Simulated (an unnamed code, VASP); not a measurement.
# SiO2 in two plane-wave programs, part 2 of 2

Wanted: the spread between two codes on one cell, functional and k mesh. The cell is taken from a series of runs on this material, whose earlier steps may have relaxed, scaled, displaced or heated it; both programs get it as it stands.

VASP 6.6.1 and the unnamed code.

So far: Set-up; VASP: dielectric response, LDA.

### Step 3. The unnamed code: dielectric response, LDA

Level of this step: the unnamed code beside VASP: Kohn-Sham DFT, plane waves, LDA (unnamed code).

The unnamed code runs on its PAW soft_1 files.

The same cell, functional (in two slightly different forms) and mesh now go to the unnamed code, which takes its cutoff from its data sets.

The input, input.yaml:

```yaml
crystal:
  lattice:
    - [0.0, 4.71625711, 7.3627753715]
    - [2.3595806657, 0.0, 7.3627753715]
    - [2.3595806657, 4.71625711, 0.0]
  atoms:
    - { symbol: Si, position: [0.56323108, 0.56323108, 0.93676892] }
    - { symbol: Si, position: [0.31323108, 0.31323108, 0.68676892] }
    - { symbol: Si, position: [0.68676892, 0.68676892, 0.31323108] }
    - { symbol: Si, position: [0.93676892, 0.93676892, 0.56323108] }
    - { symbol: O, position: [0.625, 0.125, 0.625] }
    - { symbol: O, position: [0.625, 0.625, 0.125] }
    - { symbol: O, position: [0.625, 0.625, 0.625] }
    - { symbol: O, position: [0.125, 0.625, 0.625] }
    - { symbol: O, position: [0.1865604, 0.8134396, 0.1865604] }
    - { symbol: O, position: [0.8134396, 0.1865604, 0.8134396] }
    - { symbol: O, position: [0.4365604, 0.0634396, 0.4365604] }
    - { symbol: O, position: [0.0634396, 0.4365604, 0.0634396] }
kpoints:
  mp_grid: { grid: [6, 6, 6] }
hamiltonian:
  xc: lda
  pseudopotentials: { kind: paw, paw: { folder: soft_1 }, xc_functional: pbe }
scf:
  occupations: { method: fixed }
dielectric: {}
```

On the command line:

```
> dft run input.yaml --threads 3 --pin off --max-ram 92160MiB --backend cuda --events-out ev --progress --plain --runs-dir out --devices 1 --max-vram 13GiB
```

Numbers of over 12 decimals in the logs are rounded to 6 here.

Log:

```text
GPUs: using 1 of 1 available (devices: 1).
Engine: dft, x86_64-unknown-linux-gnu
Pseudopotentials: kind: paw
Pseudopotential: Si, paw, valence charge 4, recommended cutoff 420 eV (normal), soft_1/Si.paw
Pseudopotential: O, paw, valence charge 6, recommended cutoff 420 eV (normal), soft_1/O.paw
Functional definition: SPW92
  exchange = slater_x
  correlation = pw_c
device memory: the entry about to start is reckoned to put 4.5 GiB on a device that reports 56.9 GiB free (of which the cap on the GPU budget leaves the run 13.0 GiB)
GPU FFT provider: cuFFT
GPU libraries: cuBLAS 13.8.2, cuFFT 12.4.0, cuSOLVER 12.3.4
Crystal: 12 atoms, lattice volume = 163.872 Å³
Basis set: ecut = 420 eV, 3169 PW (Γ), exchange–correlation on 120×120×120 points (8 copies of the dense FFT grid, shifted against one another)
Bands: 44, of which v1, the nominal top of the filled ones, is band 32 counted from 1 (31 counted from 0)
Symmetry: 8 space group operations
k-points: 112 of 216 (irreducible under 1 space group operation, time reversal used)
Non-local potential: Si, projectors of the file, l = 0: 2, l = 1: 2, l = 2: 1
Non-local potential: O, projectors of the file, l = 0: 2, l = 1: 2, l = 2: 1
PAW form: soft (Blöchl's): semilocal exchange-correlation on the pseudo side does not see the compensation charge
PAW frozen core: Si, regenerated for the run's functional, and the local potential with it (the file was generated under x = pbe(κ = 0.804, μ = 0.219515), c = pbe(β = 0.066725))
PAW frozen core: O, regenerated for the run's functional, and the local potential with it (the file was generated under x = pbe(κ = 0.804, μ = 0.219515), c = pbe(β = 0.066725))
PAW one-centre angular grid: Si, 110 points (default); XC on 64 Gauss nodes
PAW one-centre angular grid: O, 110 points (default); XC on 64 Gauss nodes
Initial density: superposition of atomic densities (chi_scale 0.1, normalization cell, long waves kept (reshape's long-wave potential 0.01 eV rms))
Initial wavefunctions: pseudopotential atomic-orbital guess
GPU buffer pool allocated for 216000 grid points (all kernels)
GPU transforms: local potential and band sums: pruned to the plane-wave sphere, on 60×54×36
Functional: x = slater, c = lda
SCF iter   1: F=—  HF=-6897.268842 eV  |F-HF|=—  |Δ(HF+E_count)|=         —  Δρ=1.22e-1  dr2=2.19e1  ethr=3.10e-3  ⟨swp⟩=4.9  Hψ=20059  notcnv=0  defer=935
preconditioner: auto → Resta (q_TF=auto, 2.333 Å⁻¹)  ε∞=2.7  [insulator: Δε(μ)=7.136 eV  Ē_g=17.908 eV  n_scr=30 (ndim 8)  ℏωp=23.2 eV  f_vac=0.049  ε∞_Penn≈2.7]
SCF iter   2: F=—  HF=-6891.056377 eV  |F-HF|=—  |Δ(HF+E_count)|=    6.21e0  Δρ=4.17e-2  dr2=1.16e0  ethr=3.10e-3  ⟨swp⟩=3.8  Hψ=13141  notcnv=0  defer=951
SCF iter   3: F=—  HF=-6890.791834 eV  |F-HF|=—  |Δ(HF+E_count)|=   2.65e-1  Δρ=1.96e-2  dr2=3.66e-1  ethr=1.82e-3  ⟨swp⟩=2.0  Hψ=4600  notcnv=0  defer=1098
SCF iter   4: F=—  HF=-6890.708064 eV  |F-HF|=—  |Δ(HF+E_count)|=   8.38e-2  Δρ=1.55e-3  dr2=3.04e-3  ethr=5.71e-4  ⟨swp⟩=3.2  Hψ=8115  notcnv=0  defer=1119
SCF iter   5: F=—  HF=-6890.710046 eV  |F-HF|=—  |Δ(HF+E_count)|=   1.98e-3  Δρ=1.16e-3  dr2=1.59e-3  ethr=4.76e-6  ⟨swp⟩=2.6  Hψ=8970  notcnv=0  defer=1108
SCF iter   6: F=—  HF=-6890.709739 eV  |F-HF|=—  |Δ(HF+E_count)|=   3.08e-4  Δρ=1.99e-4  dr2=6.17e-5  ethr=2.49e-6  ⟨swp⟩=2.0  Hψ=7203  notcnv=0  defer=1120
SCF iter   7: F=—  HF=-6890.709729 eV  |F-HF|=—  |Δ(HF+E_count)|=   9.51e-6  Δρ=5.03e-5  dr2=3.23e-6  ethr=9.64e-8  ⟨swp⟩=2.0  Hψ=7011  notcnv=0  defer=1086
SCF iter   8: F=—  HF=-6890.709909 eV  |F-HF|=—  |Δ(HF+E_count)|=   1.80e-4  Δρ=7.63e-6  dr2=9.60e-8  ethr=5.05e-9  ⟨swp⟩=2.8  Hψ=9084  notcnv=0  defer=875
SCF iter   9: F=—  HF=-6890.709909 eV  |F-HF|=—  |Δ(HF+E_count)|=   8.96e-8  Δρ=1.17e-6  dr2=3.70e-9  ethr=1.50e-10  ⟨swp⟩=2.2  Hψ=7068  notcnv=0  defer=877
SCF iter  10: F=—  HF=-6890.709909 eV  |F-HF|=—  |Δ(HF+E_count)|=   3.15e-9  Δρ=2.14e-7  dr2=1.15e-10  ethr=5.78e-12  ⟨swp⟩=2.3  Hψ=7465  notcnv=0  defer=877
SCF iter  11: F=-6890.709909 eV  HF=-6890.709909 eV  |F-HF|=3.64e-12  |Δ(HF+E_count)|=  7.64e-11  Δρ=9.56e-8  dr2=1.08e-11  ethr=1.00e-12  ⟨swp⟩=15.0  Hψ=24538  notcnv=0
SCF 1 converged in 11 iterations: F = -6890.709909 eV  dr2 = 1.08e-11
  greatest PAW one-centre occupation: 0.856 electrons in one spin orbital (limit 2), on the O atom at site 11 (counted from 0), in its partial waves of l = 0
the response reads at least the filled bands of the reference SCF and the lowest empty band at each k-point, and that SCF's band table does not vouch for those bands. The notice of the band table in this run's record says why
device memory: the entry about to start is reckoned to put 1.1 GiB on a device that reports 59.1 GiB free (of which the cap on the GPU budget leaves the run 12.8 GiB)
NSCF: frozen V_eff on 1 k-points
device memory: the entry about to start is reckoned to put 1.1 GiB on a device that reports 59.1 GiB free (of which the cap on the GPU budget leaves the run 12.8 GiB)
NSCF: frozen V_eff on 1 k-points
device memory: the entry about to start is reckoned to put 0.1 GiB (of the 0.5 GiB reckoned in all, the device holds 0.4 GiB already) on a device that reports 59.4 GiB free (of which the cap on the GPU budget leaves the run 12.8 GiB)
device memory: the entry about to start is reckoned to put 3.7 GiB (of the 4.1 GiB reckoned in all, the device holds 0.4 GiB already) on a device that reports 59.5 GiB free (of which the cap on the GPU budget leaves the run 12.7 GiB)
DFPT response loops at Γ: preconditioner auto → none (the input reference at scf.mixing.eps_inf says where Resta's filter doesn't serve); β = 0.50; Broyden in place of MSR1
SCF converged after 11 iterations
Free energy (F): -6890.709909 eV
Harris-Foulkes:  -6890.709909 eV  (|F-HF|=3.64e-12)
Internal energy: -6890.709909 eV  (E = F + TS)
E sigma→0 (E₀):  -6890.709909 eV
Fermi energy:    1.447518 eV
--- Per-component energies (eV) ---
  E_band       = -345.439034
  E_kinetic    = 1546.651603
  E_local      = -4240.163954  (includes V_loc(G=0)·N_el)
  E_nonlocal   = 528.933881
  E_hartree    = 1558.261542
  E_xc         = -789.627071
  E_vxc        = -919.887599  (∫ρ·V_xc dr)
  E_paw        = -3165.227612  (= ΣΔE_a)
  E_vpaw       = -377.503113  (= ΣTr[D̂ρ^β])
  E_aug_tail   = 0.006884  (compensation charges beyond the density's cutoff)
  E_ewald      = -2330.657877
  E_core_change = 1.112695  (= ΣΔE_core)
  E_smearing   = -0.000000  (= −TS)
  E_closure    = -0.000000  (closes the sum)
  Σ components = -6890.709909   (vs F -6890.709909, Δ=0.00e0)
--- Band table (eV; the first three rows and the last of 112) ---
  k-point 0: bands = [... 28 lower, 0.8042, 1.0083, 1.4099, 1.4475, 6.9810, 9.5144, 9.5647, 9.9041, ... 8 higher]
  k-point 1: bands = [... 28 lower, 0.7322, 1.0204, 1.2914, 1.3648, 7.4325, 9.7563, 9.8705, 9.9661, ... 8 higher]
  k-point 2: bands = [... 28 lower, 0.7170, 1.0387, 1.1583, 1.1855, 8.4887, 10.1395, 10.3027, 10.5253, ... 8 higher]
  k-point 111: bands = [... 28 lower, 0.8286, 0.8734, 1.1237, 1.1847, 9.4065, 9.9763, 10.2058, 10.7001, ... 8 higher]
--- Dielectric response (ions clamped): 3 representative field directions + reference, on 112 of 216 k-points (Σ response iterations 23) ---
  k mesh reduced under 1 symmetry operation, with k and −k counted as one. Each operation leaves every solved perturbation unchanged. A smaller set is not considered because the run solves the response to a homogeneous field
  ε∞ (high-frequency dielectric tensor):
        2.402354    -0.000000    -0.000000
       -0.000000     2.343335     0.000000
       -0.000000     0.000000     2.398132
  Born effective charges Z* (e; rows j = field, columns β = displacement):
    site 0:
         3.48097    0.08511   -0.00000
         0.52111    3.27970   -0.00000
        -0.00000    0.00000    3.47339
    site 1:
         3.48097   -0.08511   -0.00000
        -0.52111    3.27970    0.00000
        -0.00000    0.00000    3.47339
    site 2:
         3.48097    0.08511   -0.00000
         0.52111    3.27970   -0.00000
        -0.00000    0.00000    3.47339
    site 3:
         3.48097   -0.08511   -0.00000
        -0.52111    3.27970    0.00000
        -0.00000    0.00000    3.47339
    site 4:
        -1.31924    0.55236    0.36663
         0.64275   -2.16882   -0.94348
         0.39500   -0.94441   -1.76566
    site 5:
        -1.31924   -0.55236   -0.36663
        -0.64275   -2.16882   -0.94348
        -0.39500   -0.94441   -1.76566
    site 6:
        -1.31924   -0.55236    0.36663
        -0.64275   -2.16882    0.94348
         0.39500    0.94441   -1.76566
    site 7:
[...]
site 8:
[...]
site 9:
[...]
-0.00000   -1.11088   -0.00000
        -0.78488    0.00000   -1.70773
    site 10:
        -2.16173    0.00000   -0.81639
        -0.00000   -1.11088   -0.00000
        -0.78488    0.00000   -1.70773
    site 11:
        -2.16173   -0.00000    0.81639
        -0.00000   -1.11088   -0.00000
         0.78488    0.00000   -1.70773
  Z* charge neutrality: 6.390e-5 e pre-enforcement
  k-mesh period / interband length: 28.3 Å / 0.98 Å = 28.79 at k = (0.0000, 0.0000, 0.0000), direct gap 5.534 eV — 14 or more, which is no proof of convergence
```

Run time: 58 s. Hardware: 1 × NVIDIA H100 80GB HBM3 (shared by up to 6 runs) with 3 threads of AMD EPYC 7R13 (Zen 3), shared host; peak memory 3 GiB.

In the SCF lines HF is the Harris–Foulkes energy and dr2 the Hartree energy of the density residual, in eV; the loop may stop once dr2 is under the threshold and the program's other checks hold. Hψ counts applications of the Hamiltonian.

### Step 4. Differences

Known differences besides the potentials themselves: fixed occupations in the unnamed code, narrow Gaussian smearing in VASP; the cutoff is 420 eV in the unnamed code and 520 eV in VASP; VASP's log shows a relativistic correction to its local exchange, the unnamed code's none. Total energies have different zeros and are not compared.

The two programs side by side:

```tsv
quantity	unnamed code	VASP	difference
ε∞ xx	2.40	2.39	+0.50 %
ε∞ yy	2.34	2.33	+0.44 %
ε∞ zz	2.40	2.39	+0.49 %
Born charge of Si1 (mean of the diagonal) (e)	3.41	3.38	+0.03
Born charge of O5 (mean of the diagonal) (e)	-1.75	-1.74	-0.01
```

### Step 5. Results

```yaml
difference_in_eps_infinity_xx_dielectric_response_lda: 0.50 %
```

What this shows: The difference in ε∞ xx is 0.50 % (dielectric response, LDA), within the 5 % picked in this series as the mark of a large difference. Such differences can come from data sets, numerical settings and the points named under the comparisons, not from the functional's error against experiment.

[Lines on the potential files, build, host, timing and source positions are cut from VASP's logs without a mark.]

[Logs are printed without paths, hosts, clocks, repeated set-up lines and the standing remarks that a program may print on its own settings, such as how far it seeks lower states.]

[Hosts, paths, dates, database ids (printed as entryN), source tags and the programs' standing remarks are cut or masked in the printed files.]

[VASP runs that did not converge can be left out without a line of their own.]
